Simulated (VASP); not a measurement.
**Mg3SbAs: accuracy against cost in the SCF solver and plane-wave cutoff**

Aim: find what the SCF solver and plane-wave cutoff change for Mg3SbAs, and what they cost. The atoms are off their equilibrium sites, so that forces can be compared too. The series runs use PBE, on a cell relaxed with PBE. The SCF solver tried: ALGO = Normal; ALGO = Fast; ALGO = VeryFast; ALGO = All; ALGO = Damped; AMIX = 0.1, BMIX = 0.01; AMIX = 0.8; IMIX = 1, AMIX = 0.2. The plane-wave cutoff tried: ENCUT = 130; ENCUT = 160; ENCUT = 190; ENCUT = 210; ENCUT = 240; ENCUT = 270; ENCUT = 330; ENCUT = 420. The cell is invented: it takes the structure of a Materials Project entry for Mg3BiSb (space group 156 there), with some of its atoms replaced by other elements, volume scaled by an estimate. It may not be a known or stable phase.

Method: PBE; plane waves and PAW (Sb, As, Mg); invented cell, in VASP 6.6.1.

### 1. Set-up

Before any relaxation, the start is as follows. Symmetry: P3m1, No. 156, trigonal system. Conventional cell: a = 4.422 Å, b = 4.422 Å, c = 6.977 Å, α = 90.00°, β = 90.00°, γ = 120.00°. Nearest to Sb lie 7 Mg at 2.73 to 2.98 Å. As has 7 Mg at 2.77 to 3.00 Å nearest. Nearest to Mg lie 3 Sb at 2.98 Å and 3 As at 3.00 Å. Mg has 3 Sb at 2.73 Å and 1 As at 2.89 Å nearest. Nearest to Mg lie 3 As at 2.77 Å and 1 Sb at 2.80 Å. It derives from Mg3BiSb. it takes the structure of a Materials Project entry for Mg3BiSb (space group 156 there), with some of its atoms replaced by other elements, volume scaled by an estimate. Farther neighbours are not listed.

### 2. Rough relaxation of the start cell

The start is only an estimate, so a cheap relaxation brings it near a minimum before any careful run. PBE, the usual starting point, adds the gradient of the density.

INCAR

```
SYSTEM = Mg3SbAs
PREC = Normal
ENCUT = 400
EDIFF = 1E-05
NELM = 60
ISMEAR = -1
SIGMA = 0.05
LREAL = .FALSE.
ALGO = Fast
GGA = PE
NBANDS = 14
LORBIT = 11
LWAVE = .FALSE.
LCHARG = .FALSE.
KPAR = 2
IBRION = 2
NSW = 40
ISIF = 3
EDIFFG = -0.04
```

POSCAR

```
Mg3SbAs
1.0
    4.4217060000      0.0000000000      0.0000000000
   -2.2108530000      3.8293100000      0.0000000000
    0.0000000000      0.0000000000      6.9774670000
Sb As Mg
1 1 3
Direct
    0.3333333300      0.6666666700      0.2250700000
    0.0000000000      0.0000000000      0.7796450000
    0.6666666700      0.3333333300      0.0044930000
    0.0000000000      0.0000000000      0.3649360000
    0.3333333300      0.6666666700      0.6258560000
```

KPOINTS

```
Automatic mesh
0
Gamma
4 4 3
0 0 0
```

The projector-augmented-wave data sets are Sb, As and Mg (PBE family, release 64).

Command:

```console
> mpirun -np 2 vasp_std
```

What it wrote:

```text
[banner, memory and clock lines left out]
running    2 mpi-ranks, on    1 nodes
 distrk:  each k-point on    1 cores,    2 groups
 distr:  one band on    1 cores,    1 groups

 POSCAR found type information on POSCAR SbAsMg
 POSCAR found :  3 types and       5 ions
 LDA part: xc-table for (Slater+PW92), standard interpolation
 POSCAR, INCAR and KPOINTS ok, starting setup
 FFT: planning ... GRIDC
 FFT: planning ... GRID_SOFT
 FFT: planning ... GRID
 WAVECAR not read
 entering main loop
       N       E                     dE             d eps       ncg     rms          rms(c)
DAV:   1     0.351346526524E+02    0.35135E+02   -0.46380E+03   252   0.717E+02
DAV:   2    -0.128206461492E+02   -0.47955E+02   -0.44212E+02   290   0.115E+02
DAV:   3    -0.161022601089E+02   -0.32816E+01   -0.31844E+01   318   0.301E+01
DAV:   4    -0.161468953274E+02   -0.44635E-01   -0.44601E-01   318   0.409E+00
DAV:   5    -0.161474294870E+02   -0.53416E-03   -0.53412E-03   330   0.510E-01    0.451E+00
RMM:   6    -0.154523480254E+02    0.69508E+00   -0.88793E-01   252   0.363E+00    0.258E+00
RMM:   7    -0.153476499584E+02    0.10470E+00   -0.65106E-01   252   0.319E+00    0.112E+00
RMM:   8    -0.153451027190E+02    0.25472E-02   -0.51569E-02   252   0.121E+00    0.222E-01
RMM:   9    -0.153440241839E+02    0.10785E-02   -0.98493E-03   252   0.514E-01    0.169E-01
RMM:  10    -0.153440495715E+02   -0.25388E-04   -0.13674E-03   252   0.229E-01    0.133E-01
RMM:  11    -0.153439675606E+02    0.82011E-04   -0.85425E-04   252   0.146E-01    0.429E-02
RMM:  12    -0.153439212381E+02    0.46323E-04   -0.11968E-04   252   0.630E-02    0.929E-03
RMM:  13    -0.153439225504E+02   -0.13123E-05   -0.19192E-05   194   0.287E-02
   1 F= -.15343923E+02 E0= -.15343786E+02  d E =-.153439E+02
 curvature:   0.00 expect dE= 0.000E+00 dE for cont linesearch  0.000E+00
 trial: gam= 0.00000 g(F)=  0.134E+00 g(S)=  0.311E-01 ort = 0.000E+00 (trialstep = 0.100E+01)
 search vector abs. value=  0.165E+00
 bond charge predicted
       N       E                     dE             d eps       ncg     rms          rms(c)
DAV:   1    -0.154830454255E+02   -0.13912E+00   -0.11481E+00   270   0.598E+00    0.649E-01
RMM:   2    -0.154681717521E+02    0.14874E-01   -0.66520E-02   252   0.146E+00    0.364E-01
RMM:   3    -0.154628002744E+02    0.53715E-02   -0.24255E-02   252   0.739E-01    0.792E-02
RMM:   4    -0.154627498571E+02    0.50417E-04   -0.19580E-03   252   0.298E-01    0.614E-02
RMM:   5    -0.154626900742E+02    0.59783E-04   -0.39020E-04   252   0.135E-01    0.369E-02
RMM:   6    -0.154626833615E+02    0.67127E-05   -0.11077E-04   256   0.697E-02    0.149E-02
RMM:   7    -0.154626856457E+02   -0.22842E-05   -0.19903E-05   196   0.304E-02
   2 F= -.15462686E+02 E0= -.15462491E+02  d E =-.118763E+00
[...]
3 F= -.15498767E+02 E0= -.15498436E+02  d E =-.154845E+00
[...]
4 F= -.15548711E+02 E0= -.15548355E+02  d E =-.499430E-01
[...]
5 F= -.15550492E+02 E0= -.15550132E+02  d E =-.517246E-01
[...]
6 F= -.15550483E+02 E0= -.15550121E+02  d E =-.517157E-01
[...]
7 F= -.15551914E+02 E0= -.15551543E+02  d E =-.143090E-02
[...]
8 F= -.15552560E+02 E0= -.15552179E+02  d E =-.207641E-02
 curvature:  -1.80 expect dE=-0.522E-03 dE for cont linesearch -0.116E-06
 trial: gam= 0.13345 g(F)=  0.233E-03 g(S)=  0.570E-04 ort = 0.110E-04 (trialstep = 0.156E+01)
 search vector abs. value=  0.326E-03
 bond charge predicted
       N       E                     dE             d eps       ncg     rms          rms(c)
DAV:   1    -0.155529322610E+02   -0.37109E-03   -0.39105E-03   288   0.379E-01    0.272E-02
RMM:   2    -0.155529287025E+02    0.35585E-05   -0.21503E-04   252   0.819E-02    0.138E-02
RMM:   3    -0.155529247655E+02    0.39370E-05   -0.37122E-05   219   0.345E-02
   9 F= -.15552925E+02 E0= -.15552541E+02  d E =-.365200E-03
 trial-energy change:   -0.000365  1 .order   -0.000364   -0.000455   -0.000273
 step:   3.9115(harm=  3.9115)  dis= 0.00698  next Energy=   -15.553129 (dE=-0.570E-03)
 reached required accuracy - stopping structural energy minimisation
```

Run time: 13 s. Hardware: 2 MPI ranks of Intel Xeon 6975P-C (Granite Rapids), shared host; peak memory 0.3 GiB; 18 s of CPU time.

The logs omit lines about the potential files and the build; timing stands in the text.

Parts of OUTCAR (step 2):

```text
ion  position               nearest neighbor table
   1  0.333  0.667  0.225-   4 2.73   4 2.73   4 2.73   5 2.80   3 2.98   3 2.98   3 2.98
   2  0.000  0.000  0.780-   5 2.77   5 2.77   5 2.77   4 2.89   3 3.00   3 3.00   3 3.00
   3  0.667  0.333  0.004-   1 2.98   1 2.98   1 2.98   2 3.00   2 3.00   2 3.00   4 3.58   4 3.58
                             4 3.58
   4  0.000  0.000  0.365-   1 2.73   1 2.73   1 2.73   2 2.89   5 3.14   5 3.14   5 3.14   3 3.58
                             3 3.58   3 3.58
   5  0.333  0.667  0.626-   2 2.77   2 2.77   2 2.77   1 2.80   4 3.14   4 3.14   4 3.14

  LATTYP: Found a hexagonal cell.
 ALAT       =     4.4217060000
 C/A-ratio  =     1.5780033770

 Subroutine GETGRP returns: Found  6 space group operations
 (whereof  6 operations were pure point group operations)

The static configuration has the point symmetry C_3v.

 Found      9 irreducible k-points:

   k-points           NKPTS =      9   k-points in BZ     NKDIM =      9   number of bands    NBANDS=     14

   dimension x,y,z NGX =    24 NGY =   24 NGZ =   36
   dimension x,y,z NGXF=    48 NGYF=   48 NGZF=   72

   ENCUT  =  400.0 eV  29.40 Ry    5.42 a.u.   7.21  7.21 11.38*2*pi/ulx,y,z

   NELECT =      16.0000    total number of electrons

 k-points in reciprocal lattice and weights: Automatic mesh
   0.00000000  0.00000000  0.00000000       0.021
   0.25000000 -0.00000000  0.00000000       0.125
   0.50000000 -0.00000000  0.00000000       0.062
   0.25000000  0.25000000  0.00000000       0.125
   0.00000000  0.00000000  0.33333333       0.042
   0.25000000 -0.00000000  0.33333333       0.125
   0.00000000  0.25000000  0.33333333       0.125
   0.50000000 -0.00000000  0.33333333       0.125
   0.25000000  0.25000000  0.33333333       0.250

 average (electrostatic) potential at core
       1 -87.7227       2 -49.9769       3 -38.8083       4 -37.9336       5 -38.2272

 E-fermi :   4.0917

 k-point     1 :       0.0000    0.0000    0.0000
  band No.  band energies     occupation
    ...
      4       2.5998      2.00000
      5       2.5998      2.00000
      6       3.6818      1.99945
      7       3.6818      1.99945
      8       3.9253      1.93080
      9       4.2911      0.03642
     10       5.7954      0.00000
     11       7.2971      0.00000
     12       7.2971      0.00000
     13       8.2747      0.00000
    ...

 k-point     2 :       0.2500   -0.0000    0.0000
  band No.  band energies     occupation
    ...
      4       0.5092      2.00000
      5       1.4729      2.00000
      6       1.9790      2.00000
      7       3.2835      2.00000
      8       3.3969      2.00000
      9       5.2506      0.00000
     10       6.2593      0.00000
     11       6.9934      0.00000
     12       7.6032      0.00000
     13       7.8059      0.00000
    ...

 k-point     3 :       0.5000   -0.0000    0.0000
  band No.  band energies     occupation
    ...
      4       0.1821      2.00000
      5       0.7515      2.00000
      6       1.5631      2.00000
      7       1.8378      2.00000
      8       3.0810      2.00000
      9       4.5170      0.00040
     10       6.0166      0.00000
     11       6.3277      0.00000
     12       7.1499      0.00000
     13       9.2934      0.00000
    ...

  Total        0.0340661      0.0340661     -0.0420407      0.0000000     -0.0000000      0.0000000
  in kB        0.4524868      0.4524868     -0.5584104      0.0000000     -0.0000000      0.0000000
  external PRESSURE =       0.1155211 kB  Pullay stress =       0.0000000 kB

  energy-cutoff  :      400.00
  volume of cell :      120.62
      direct lattice vectors                 reciprocal lattice vectors
     4.463234654  0.000000000 -0.000000000     0.224052750  0.129356906 -0.000000000
    -2.231617327  3.865274877 -0.000000000    -0.000000000  0.258713813  0.000000000
     0.000000000 -0.000000000  6.991921856     0.000000000  0.000000000  0.143022193

 POSITION                                       TOTAL-FORCE (eV/Angst)
 -----------------------------------------------------------------------------------
     -0.00000      2.57685      1.52850         0.000000     -0.000000      0.005833
      0.00000     -0.00000      5.33285        -0.000000      0.000000     -0.009062
      2.23162      1.28842      6.92371         0.000000     -0.000000      0.029620
      0.00000     -0.00000      2.63291        -0.000000      0.000000     -0.027748
     -0.00000      2.57685      4.55779         0.000000     -0.000000      0.001358
 -----------------------------------------------------------------------------------
    total drift:                                0.000005     -0.000002     -0.000259

  FREE ENERGIE OF THE ION-ELECTRON SYSTEM (eV)
  ---------------------------------------------------
  free  energy   TOTEN  =       -15.5529247655 eV

  energy  without entropy=      -15.5521576595  energy(sigma->0) =      -15.55254121

 reached required accuracy - stopping structural energy minimisation

 total charge
# of ion       s       p       d       tot
------------------------------------------
    1        1.110   1.454   0.011   2.575
    2        1.206   1.601   0.010   2.817
    3        0.145   0.101   0.021   0.266
    4        0.182   0.143   0.026   0.351
    5        0.172   0.130   0.026   0.327
--------------------------------------------------
tot          2.815   3.429   0.094   6.338

[... 3 further parts left out ...]
```

The gap is read on the k-mesh alone, so it is an upper bound where the band edges lie off the mesh. This relaxation is a rough one on cheap settings, only to bring the start near its minimum. The run keeps the 6 symmetry operations of its start, so it cannot find a distortion of lower symmetry.

Relaxation path:

```
step  energy less that of the first step (eV)  largest force (eV/Å)  pressure (GPa)  volume (Å³)
   1                                   0.0000                1.1249            1.37       118.14
   2                                  -0.1188                0.6679           -0.37       121.63
   3                                  -0.1548                0.3947           -1.71       124.97
   4                                  -0.2048                0.1350           -0.21       121.01
   5                                  -0.2066                0.0917            0.12       120.18
   6                                  -0.2066                0.0865            0.17       120.08
   7                                  -0.2080                0.0657            0.08       120.34
   8                                  -0.2086                0.0487           -0.02       120.67
   9                                  -0.2090                0.0296            0.01       120.62
```

| conventional cell, symmetrised | before | after | change |
| --- | --- | --- | --- |
| a (Å) | 4.422 | 4.463 | +0.9 % |
| b (Å) | 4.422 | 4.463 | +0.9 % |
| c (Å) | 6.977 | 6.992 | +0.2 % |
| volume (Å³/atom) | 23.63 | 24.12 | +2.1 % |

The atoms that moved most (Å, as changes of fractional coordinates times the final cell):

```csv
atom,dx,dy,dz,length
Mg5,0.000,0.000,0.182,0.182
As2,0.000,0.000,-0.118,0.118
Mg3,0.000,0.000,-0.100,0.100
Mg4,0.000,0.000,0.081,0.081
Sb1,0.000,0.000,-0.045,0.045
```

The relaxed structure:

```xyz
5
Lattice="4.4632 0.0000 0.0000 -2.2316 3.8653 0.0000 0.0000 0.0000 6.9919" Properties=species:S:1:pos:R:3 pbc="T T T"
Sb    0.0000    2.5768    1.5285
As    0.0000    0.0000    5.3329
Mg    2.2316    1.2884   -0.0682
Mg    0.0000    0.0000    2.6329
Mg    0.0000    2.5768    4.5578
```

A gap read on the k-mesh alone can miss the band edges.

This step gave:

```
electrons                       : 16
bands                           : 14
irreducible k-points            : 9
symmetry operations             : 6
free energy (TOTEN)             : -15.55 eV
energy at zero smearing         : -15.55 eV
Fermi energy                    : 4.092 eV
pressure                        : 0.01155 GPa
metallic                        : no
valence top at k                : 0, 0, 0
conduction bottom at k          : 0, 0, 0
least direct gap at k           : 0, 0, 0
SCF cycles over all ionic steps : 50
gap on the k-mesh               : 0.3658 eV
least direct gap on the k-mesh  : 0.3658 eV
```

It ends with a largest force of 0.030 eV/Å and a pressure of 0.01 GPa.

### 3. SCF solver: ALGO = Normal

All solvers should reach one answer; they differ in cycles and robustness.

INCAR

```
SYSTEM = Mg3SbAs
PREC = Accurate
ENCUT = 400
EDIFF = 1E-06
NELM = 100
ISMEAR = -1
SIGMA = 0.05
LREAL = .FALSE.
ALGO = Normal
GGA = PE
NBANDS = 14
LORBIT = 11
LWAVE = .FALSE.
LCHARG = .FALSE.
KPAR = 2
ISIF = 2
```

POSCAR

```
Mg3SbAs
1.0
    4.4632346544      0.0000000000      0.0000000000
   -2.2316173272      3.8652748768      0.0000000000
    0.0000000000      0.0000000000      6.9919218561
Sb As Mg
1 1 3
Direct
    0.3354760000      0.6723880000      0.2200730000
   -0.0041690000     -0.0029660000      0.7575540000
    0.6652740000      0.3297350000      0.9972420000
    0.0000900000     -0.0051650000      0.3730790000
    0.3483210000      0.6939510000      0.6556730000
```

KPOINTS

```
Automatic mesh
0
Gamma
5 5 3
0 0 0
```

The structure was displaced a little from the last result, to break its symmetry.

Command:

```console
> mpirun -np 2 vasp_std
```

What it wrote:

```text
[... set-up lines as in an earlier step ...]
 entering main loop
       N       E                     dE             d eps       ncg     rms          rms(c)
DAV:   1     0.361015654471E+02    0.36102E+02   -0.44907E+03  1064   0.711E+02
DAV:   2    -0.132614189741E+02   -0.49363E+02   -0.44570E+02  1390   0.111E+02
DAV:   3    -0.163881288731E+02   -0.31267E+01   -0.31050E+01  1436   0.302E+01
DAV:   4    -0.164241321634E+02   -0.36003E-01   -0.35994E-01  1244   0.395E+00
DAV:   5    -0.164246242124E+02   -0.49205E-03   -0.49201E-03  1468   0.496E-01    0.445E+00
DAV:   6    -0.157079886526E+02    0.71664E+00   -0.97439E-01  1274   0.440E+00    0.267E+00
DAV:   7    -0.155934246261E+02    0.11456E+00   -0.50437E-01  1388   0.319E+00    0.111E+00
DAV:   8    -0.155909815380E+02    0.24431E-02   -0.26660E-02  1328   0.994E-01    0.124E-01
DAV:   9    -0.155909392232E+02    0.42315E-04   -0.52516E-03  1328   0.469E-01    0.101E-01
DAV:  10    -0.155909658974E+02   -0.26674E-04   -0.56391E-04  1340   0.126E-01    0.525E-02
DAV:  11    -0.155910075744E+02   -0.41677E-04   -0.92758E-05  1244   0.478E-02    0.282E-02
DAV:  12    -0.155910134751E+02   -0.59008E-05   -0.59367E-05  1412   0.379E-02    0.136E-02
DAV:  13    -0.155910088363E+02    0.46389E-05   -0.14600E-05  1364   0.253E-02    0.328E-03
DAV:  14    -0.155910091095E+02   -0.27318E-06   -0.61395E-06  1190   0.120E-02
   1 F= -.15591009E+02 E0= -.15590690E+02  d E =-.638522E-03
```

It took 18 s on 2 MPI ranks; peak memory 0.44 GiB.

From OUTCAR (step 3):

```text
  LATTYP: Found a hexagonal cell.
 ALAT       =     4.4632346544
 C/A-ratio  =     1.5665593224

 Subroutine GETGRP returns: Found  1 space group operations
 (whereof  1 operations were pure point group operations)

The static configuration has the point symmetry C_1 .

 Found     38 irreducible k-points:

   k-points           NKPTS =     38   k-points in BZ     NKDIM =     38   number of bands    NBANDS=     14

   dimension x,y,z NGX =    30 NGY =   30 NGZ =   48
   dimension x,y,z NGXF=    60 NGYF=   60 NGZF=   96

   ENCUT  =  400.0 eV  29.40 Ry    5.42 a.u.   7.28  7.28 11.40*2*pi/ulx,y,z

   NELECT =      16.0000    total number of electrons

 E-fermi :   4.0756

 k-point     1 :       0.0000    0.0000    0.0000
  band No.  band energies     occupation
    ...
      4       2.5049      2.00000
      5       2.7394      2.00000
      6       3.5783      1.99990
      7       3.6063      1.99983
      8       3.9255      1.90544
      9       4.3368      0.01071
     10       5.7371      0.00000
     11       7.2737      0.00000
     12       7.2992      0.00000
     13       8.3411      0.00000
    ...

 k-point     2 :       0.2000    0.0000    0.0000
  band No.  band energies     occupation
    ...
      4       0.9591      2.00000
      5       1.8622      2.00000
      6       2.2020      2.00000
      7       3.4271      2.00000
      8       3.5248      1.99997
      9       5.5048      0.00000
     10       6.1600      0.00000
     11       7.2415      0.00000
     12       7.6904      0.00000
     13       7.7584      0.00000
    ...

  Total        0.7988289     -0.3933381      0.3090516      0.0166832      0.3501845      0.0288459
  in kB       10.6105453     -5.2245631      4.1050160      0.2215965      4.6513690      0.3831494
  external PRESSURE =       3.1636661 kB  Pullay stress =       0.0000000 kB

  energy-cutoff  :      400.00
  volume of cell :      120.62
      direct lattice vectors                 reciprocal lattice vectors
     4.463234654  0.000000000  0.000000000     0.224052750  0.129356906  0.000000000
    -2.231617327  3.865274877  0.000000000     0.000000000  0.258713813  0.000000000
     0.000000000  0.000000000  6.991921856     0.000000000  0.000000000  0.143022193

 POSITION                                       TOTAL-FORCE (eV/Angst)
 -----------------------------------------------------------------------------------
     -0.00320      2.59896      1.53873         0.065800     -0.161814     -0.091437
      2.21963      3.85381      5.29676         0.092655      0.337235      0.161343
      2.23343      1.27452      6.97264         0.000448      0.082443     -0.119036
     -2.21969      3.84531      2.60854        -0.076825      0.204554      0.105843
      0.00601      2.68231      4.58441        -0.082079     -0.462417     -0.056713
 -----------------------------------------------------------------------------------
    total drift:                               -0.000018      0.000005     -0.000130

  FREE ENERGIE OF THE ION-ELECTRON SYSTEM (eV)
  ---------------------------------------------------
  free  energy   TOTEN  =       -15.5910091095 eV

  energy  without entropy=      -15.5903705872  energy(sigma->0) =      -15.59068985

 total charge
# of ion       s       p       d       tot
------------------------------------------
    1        1.112   1.456   0.011   2.579
    2        1.207   1.602   0.010   2.819
    3        0.148   0.100   0.020   0.268
    4        0.184   0.144   0.027   0.355
    5        0.175   0.131   0.026   0.332
--------------------------------------------------
tot          2.826   3.433   0.095   6.354

[... 7 further parts left out ...]
```

Spin-orbit coupling is off here; with elements this heavy it splits and shifts levels by tenths of an eV or more.

This step gave:

* SCF cycles: 14
* irreducible k-points: 38
* symmetry operations: 1
* free energy (TOTEN): -15.59 eV
* energy at zero smearing: -15.59 eV
* Fermi energy: 4.076 eV
* pressure: 0.3164 GPa
* conduction bottom at k: 0, -0.4, 0.3333
* gap on the k-mesh: 0.3890 eV
* least direct gap on the k-mesh: 0.4113 eV

The series starts at -3.1181 eV an atom and 0.32 GPa, after 14 cycles in 18 s.

(Continued in part 2 of 4.)

[Lines on the potential files, build, host, timing and source positions are cut from VASP's logs without a mark.]

[Logs are printed without paths, hosts, clocks, repeated set-up lines and the standing remarks that a program may print on its own settings, such as how far it seeks lower states.]

[Hosts, paths, dates, database ids (printed as entryN), source tags and the programs' standing remarks are cut or masked in the printed files.]

[A measured line is paired with the nearest computed mode of its activity, which favours agreement.]

[In band tables of VASP the shares of atoms and orbitals are scaled to a sum of 1 inside the atoms' spheres.]
